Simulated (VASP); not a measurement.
# GaNi (Pm-3m) in VASP: further runs

The runs below take GaNi through single point, with PBE.

Program: VASP 6.6.1. These are calculated values, not measurements. Logs are shortened: lines on timing, memory, paths and dates and some standing lists are left out, and cuts for length are marked.

## Step 1: The crystal as given

It takes space group Pm-3m (No. 221, cubic). The conventional cell has a = 2.886 Å, b = 2.886 Å, c = 2.886 Å, α = 90.00°, β = 90.00°, γ = 90.00°. Around Ga (site symmetry m-3m) lie 8 Ni at 2.50 Å. Around Ni (site symmetry m-3m) lie 8 Ga at 2.50 Å.

## Step 2: Single point, PBE, collinear spin, ferromagnetic start

INCAR

```
ADDGRID  = False        
ALGO     = Normal         # electronic algorithm
EDIFF    = 1E-6           # SCF threshold, eV
ENCUT    = 340            # plane-wave cutoff, eV
GGA      = PE             # functional
ISIF     = 2              # what is computed and relaxed
ISMEAR   = 1              # smearing method
ISPIN    = 2              # spin polarisation
LASPH    = True           # aspherical terms in the spheres
LCHARG   = False          # write CHGCAR
LMAXMIX  = 4              # l up to which the mixer works
LORBIT   = 11             # projections on sites
LREAL    = False          # projectors in reciprocal space
LWAVE    = False          # write WAVECAR
MAGMOM   = 0 1            # initial moments
NELM     = 100            # most SCF steps
PREC     = Accurate       # precision mode
SIGMA    = 0.15           # smearing width, eV
```

KPOINTS

```
k-points
0
Gamma
  5 5 5
```

POSCAR

```
GaNi
1.0
    2.8860000000      0.0000000000      0.0000000000
    0.0000000000      2.8860000000      0.0000000000
    0.0000000000      0.0000000000      2.8860000000
Ga Ni
1 1
Direct
    0.0000000000      0.0000000000      0.0000000000
    0.5000000000      0.5000000000      0.5000000000
```

Potentials or basis: VASP PAW PBE potentials, release 64 (Ga, Ni).

The run is started by

```console
> cat potpaw_PBE.64/Ga/POTCAR potpaw_PBE.64/Ni/POTCAR > POTCAR
> mpirun -np 1 vasp_std > vasp.out
```

OUTCAR:

```text
EDIFF = 1E-6
   ENCUT = 340
   GGA = PE
   ISIF = 2
   ISMEAR = 1
   ISPIN = 2
   LASPH = True
   LORBIT = 11
   LREAL = False
   NELM = 100
   PREC = Accurate

 Found     10 irreducible k-points:

 Following reciprocal coordinates:
            Coordinates               Weight
  0.000000  0.000000  0.000000      1.000000
  0.200000  0.000000  0.000000      6.000000
  0.400000  0.000000  0.000000      6.000000
  0.200000  0.200000  0.000000     12.000000
  0.400000  0.200000  0.000000     24.000000
  0.400000  0.400000  0.000000     12.000000
   k-points           NKPTS =     10   k-points in BZ     NKDIM =     10   number of bands    NBANDS=     11
   number of dos      NEDOS =    301   number of ions     NIONS =      2
   total plane-waves  NPLWV =   5832
   dimension x,y,z NGX =    18 NGY =   18 NGZ =   18
   dimension x,y,z NGXF=    36 NGYF=   36 NGZF=   36
   ions per type =               1   1
   NGX,Y,Z   is equivalent  to a cutoff of  10.37, 10.37, 10.37 a.u.
   NGXF,Y,Z  is equivalent  to a cutoff of  20.74, 20.74, 20.74 a.u.
 SYSTEM =  unknown system
   PREC   = accura    normal or accurate (medium, high low for compatibility)
   ISTART =      0    job   : 0-new  1-cont  2-samecut
   ICHARG =      2    charge: 1-file 2-atom 10-const
   ISPIN  =      2    spin polarized calculation?
   LNONCOLLINEAR =      F non collinear calculations
   LSORBIT =      F    spin-orbit coupling
   LASPH  =      T    aspherical Exc in radial PAW
   ENCUT  =  340.0 eV  24.99 Ry    5.00 a.u.   4.34  4.34  4.34*2*pi/ulx,y,z
   NELM   =    100;   NELMIN=  2; NELMDL= -5     # of ELM steps
   EDIFF  = 0.1E-05   stopping-criterion for ELM
   LREAL  =      F    real-space projection
   EDIFFG = 0.1E-04   stopping-criterion for IOM
   NSW    =      0    number of steps for IOM
   IBRION =     -1    ionic relax: 0-MD 1-quasi-New 2-CG
   NFREE  =      0    steps in history (QN), initial steepest desc. (CG)
   ISIF   =      2    stress and relaxation
   ISYM   =      2    0-nonsym 1-usesym 2-fastsym
   POTIM  = 0.5000    time-step for ionic-motion
   TEBEG  =    0.0;   TEEND  =   0.0 temperature during run
   PSTRESS=    0.0 pullay stress
   NELECT =      13.0000    total number of electrons
   NUPDOWN=      -1.0000    fix difference up-down
   EMIN   =  10.00;   EMAX   =-10.00  energy-range for DOS
   EFERMI =   0.00;   METHOD = LEGACY
   ISMEAR =     1;   SIGMA  =   0.15  broadening in eV -4-tet -1-fermi 0-gaus
   EFERMI_NEDOS =   21; number of points for ismear=-14 and -15
   IALGO  =     38    algorithm
   IMIX   =      4    mixing-type and parameters
     AMIX     =   0.40;   BMIX     =  1.00
     AMIX_MAG =   1.60;   BMIX_MAG =  1.00
  volume/ion in A,a.u.               =      12.02        81.11
  Fermi-wavevector in a.u.,A,eV,Ry     =   1.333807  2.520530 24.205320  1.779041
  Thomas-Fermi vector in A             =   2.462637
   LORBIT       =     11    0 simple, 1 ext, 2 COOP (PROOUT), +10 PAW based schemes
   GGA     = PE    functional components
   LHFCALC =     F    Hartree Fock is set to
   AEXX    =    0.0000 exact exchange contribution
   IVDW    =     0    specifies the selected vdW correction
   LEPSILON=     F    determine dielectric tensor
   LRPA    =     F    only Hartree local field effects (RPA)
 spin polarized calculation
 Methfessel and Paxton  Order N= 1 SIGMA  =   0.15
  energy-cutoff  :      340.00
  volume of cell :       24.04
 maximum number of plane-waves:       349
 NGX is ok and might be reduce to    18
   NGX =  9   NGY =  9   NGZ =  9
[... 19 lines left out ...]
 Fermi energy:         7.2399719878

 spin component 1

 k-point     1 :       0.0000    0.0000    0.0000
  band No.  band energies     occupation
      1      -4.8830      1.00000
      2       4.3754      1.00000
      3       4.3754      1.00000
      4       5.8991      1.00000
      5       5.8991      1.00000
      6       5.8991      1.00000
      7      12.2857      0.00000
      8      12.2857      0.00000
      9      12.2857      0.00000
     10      17.8280      0.00000
     11      17.8280      0.00000
[... 57 lines left out ...]
 k-point     6 :       0.4000    0.4000    0.0000
  band No.  band energies     occupation
      1       0.3241      1.00000
      2       3.2803      1.00000
      3       4.0813      1.00000
      4       4.9661      1.00000
      5       5.4453      1.00000
      6       5.5199      1.00000
      7       6.6460      1.00000
      8       9.1221     -0.00000
      9      11.3171      0.00000
     10      18.3335      0.00000
     11      21.1222      0.00000

 [... further k-points ...]

 spin component 2

 k-point     1 :       0.0000    0.0000    0.0000
  band No.  band energies     occupation
      1      -4.8829      1.00000
      2       4.3762      1.00000
      3       4.3762      1.00000
      4       5.8997      1.00000
      5       5.8997      1.00000
      6       5.8997      1.00000
      7      12.2857      0.00000
      8      12.2857      0.00000
      9      12.2857      0.00000
     10      17.8282      0.00000
     11      17.8282      0.00000
[... 57 lines left out ...]
 k-point     6 :       0.4000    0.4000    0.0000
  band No.  band energies     occupation
      1       0.3242      1.00000
      2       3.2806      1.00000
      3       4.0815      1.00000
      4       4.9668      1.00000
      5       5.4458      1.00000
      6       5.5204      1.00000
      7       6.6468      1.00000
      8       9.1225     -0.00000
      9      11.3174      0.00000
     10      18.3335      0.00000
     11      21.1223      0.00000

 [... further k-points ...]
[... 5 lines left out ...]
  --------------------------------------------------------------------------------------
  -------------------------------------------------------------------------------------
  Total        0.9168917      0.9168917      0.9168917     -0.0000000     -0.0000000      0.0000000
  in kB       61.1138485     61.1138485     61.1138485     -0.0000000     -0.0000000      0.0000000
  external PRESSURE =      61.1138485 kB  Pullay stress =       0.0000000 kB

 VOLUME and BASIS-vectors are now :
 -----------------------------------------------------------------------------
  energy-cutoff  :      340.00
  volume of cell :       24.04
      direct lattice vectors                 reciprocal lattice vectors
     2.886000000  0.000000000  0.000000000     0.346500347  0.000000000  0.000000000
     0.000000000  2.886000000  0.000000000     0.000000000  0.346500347  0.000000000
     0.000000000  0.000000000  2.886000000     0.000000000  0.000000000  0.346500347

 POSITION                                       TOTAL-FORCE (eV/Angst)
 -----------------------------------------------------------------------------------
      0.00000      0.00000      0.00000         0.000000      0.000000      0.000000
      1.44300      1.44300      1.44300         0.000000      0.000000      0.000000
 -----------------------------------------------------------------------------------
    total drift:                                0.000000     -0.000000      0.000000

  FREE ENERGIE OF THE ION-ELECTRON SYSTEM (eV)
  ---------------------------------------------------
  free  energy   TOTEN  =        -9.1167529787 eV

  energy  without entropy=       -9.1179044463  energy(sigma->0) =       -9.11713680

 total charge

# of ion       s       p       d       tot
------------------------------------------
    1        1.068   1.323   0.210   2.601
    2        0.441   0.462   8.491   9.395
--------------------------------------------------
tot          1.509   1.786   8.702  11.996

 magnetization (x)

# of ion       s       p       d       tot
------------------------------------------
    1        0.000   0.000   0.000   0.000
    2        0.000   0.000   0.000   0.000
--------------------------------------------------
tot          0.000   0.000   0.000   0.001
```

OSZICAR:

```text
N       E                     dE             d eps       ncg     rms          rms(c)
DAV:   1     0.347081951409E+02    0.34708E+02   -0.51984E+03   448   0.106E+03
DAV:   2    -0.901420455512E+01   -0.43722E+02   -0.40941E+02   452   0.176E+02
DAV:   3    -0.999368526221E+01   -0.97948E+00   -0.97415E+00   516   0.311E+01
DAV:   4    -0.999991739958E+01   -0.62321E-02   -0.62312E-02   504   0.249E+00
DAV:   5    -0.100000218771E+02   -0.10448E-03   -0.10448E-03   520   0.307E-01    0.103E+01
DAV:   6    -0.108723391941E+02   -0.87232E+00   -0.27226E+01   516   0.839E+01    0.119E+01
DAV:   7    -0.914746525130E+01    0.17249E+01   -0.10035E+01   525   0.530E+01    0.222E+00
DAV:   8    -0.912869281371E+01    0.18772E-01   -0.21324E-01   525   0.444E+00    0.109E+00
DAV:   9    -0.911696744184E+01    0.11725E-01   -0.37743E-02   527   0.290E+00    0.347E-01
DAV:  10    -0.911679199950E+01    0.17544E-03   -0.51333E-04   568   0.256E-01    0.148E-01
DAV:  11    -0.911674682149E+01    0.45178E-04   -0.37644E-04   505   0.252E-01    0.410E-02
DAV:  12    -0.911675555917E+01   -0.87377E-05   -0.31894E-05   525   0.670E-02    0.200E-02
DAV:  13    -0.911675370361E+01    0.18556E-05   -0.58185E-07   286   0.106E-02    0.104E-02
DAV:  14    -0.911675297872E+01    0.72489E-06   -0.49431E-07   256   0.770E-03
   1 F= -.91167530E+01 E0= -.91171368E+01  d E =0.115147E-02  mag=     0.0001
```

stdout:

```text
POSCAR found type information on POSCAR GaNi
 POSCAR found :  2 types and       2 ions
 scaLAPACK will be used
 LDA part: xc-table for (Slater+PW92), standard interpolation
 POSCAR, INCAR and KPOINTS ok, starting setup
 FFT: planning ... GRIDC
 FFT: planning ... GRID_SOFT
 FFT: planning ... GRID
 WAVECAR not read
 entering main loop
```

It took 14 s on 1 thread of AMD EPYC 7R43 (Zen 3), shared host; peak memory 0.09 GiB.

The run converged, but some of its settings lie outside the range that counts as converged, so its numbers aren't taken as properties of the crystal.

Results:

```
Free energy                                           : -9.1168 eV
Pressure                                              : 6.1 GPa
Band gap on the k mesh                                : none (metal or under the smearing width)
Net moment                                            : 0.00 μB per cell
Valence electrons inside the program's atomic spheres : Ga 2.60; Ni 9.39
```

Caveat: the k mesh is coarse (spacing up to 0.44 Å⁻¹), so the values aren't converged.

## Step 3: Single point, PBE, collinear spin, ferromagnetic start

Changes to INCAR since step 2:

```diff
@@ -3,3 +3,3 @@
 EDIFF    = 1E-6           # SCF threshold, eV
-ENCUT    = 340            # plane-wave cutoff, eV
+ENCUT    = 400            # plane-wave cutoff, eV
 GGA      = PE             # functional
```

KPOINTS is that of step 2.

POSCAR is that of step 2.

Potentials or basis: VASP PAW PBE potentials, release 64 (Ga, Ni).

The run is started by

```console
> cat potpaw_PBE.64/Ga/POTCAR potpaw_PBE.64/Ni/POTCAR > POTCAR
> mpirun -np 1 vasp_std > vasp.out
```

It took 15 s on 1 thread of AMD EPYC 7R43 (Zen 3), shared host; peak memory 0.09 GiB.

The run converged, but some of its settings lie outside the range that counts as converged, so its numbers aren't taken as properties of the crystal.

What came out:

```
Free energy                                           : -9.1116 eV
Pressure                                              : 6.0 GPa
Band gap on the k mesh                                : none (metal or under the smearing width)
Net moment                                            : 0.00 μB per cell
Valence electrons inside the program's atomic spheres : Ga 2.60; Ni 9.40
```

Caveat: the k mesh is coarse (spacing up to 0.44 Å⁻¹), so the values aren't converged.

## Step 4: For comparison

An earlier run on the cell as given: functional PBE; potentials or basis VASP PAW PBE potentials, release 64 (Ga_d, Ni); cutoff 520 eV; k mesh 9 × 9 × 9; occupations fermi-dirac, width 0.05 eV; collinear spin, ferromagnetic start; starting moments [0.0, 1.0] μB.

- Pressure: 5.9 GPa
- Band gap on the k mesh: none (metal or under the smearing width)
- Net moment: 0.00 μB per cell
- Valence electrons inside the program's atomic spheres: Ga 11.75; Ni 9.41
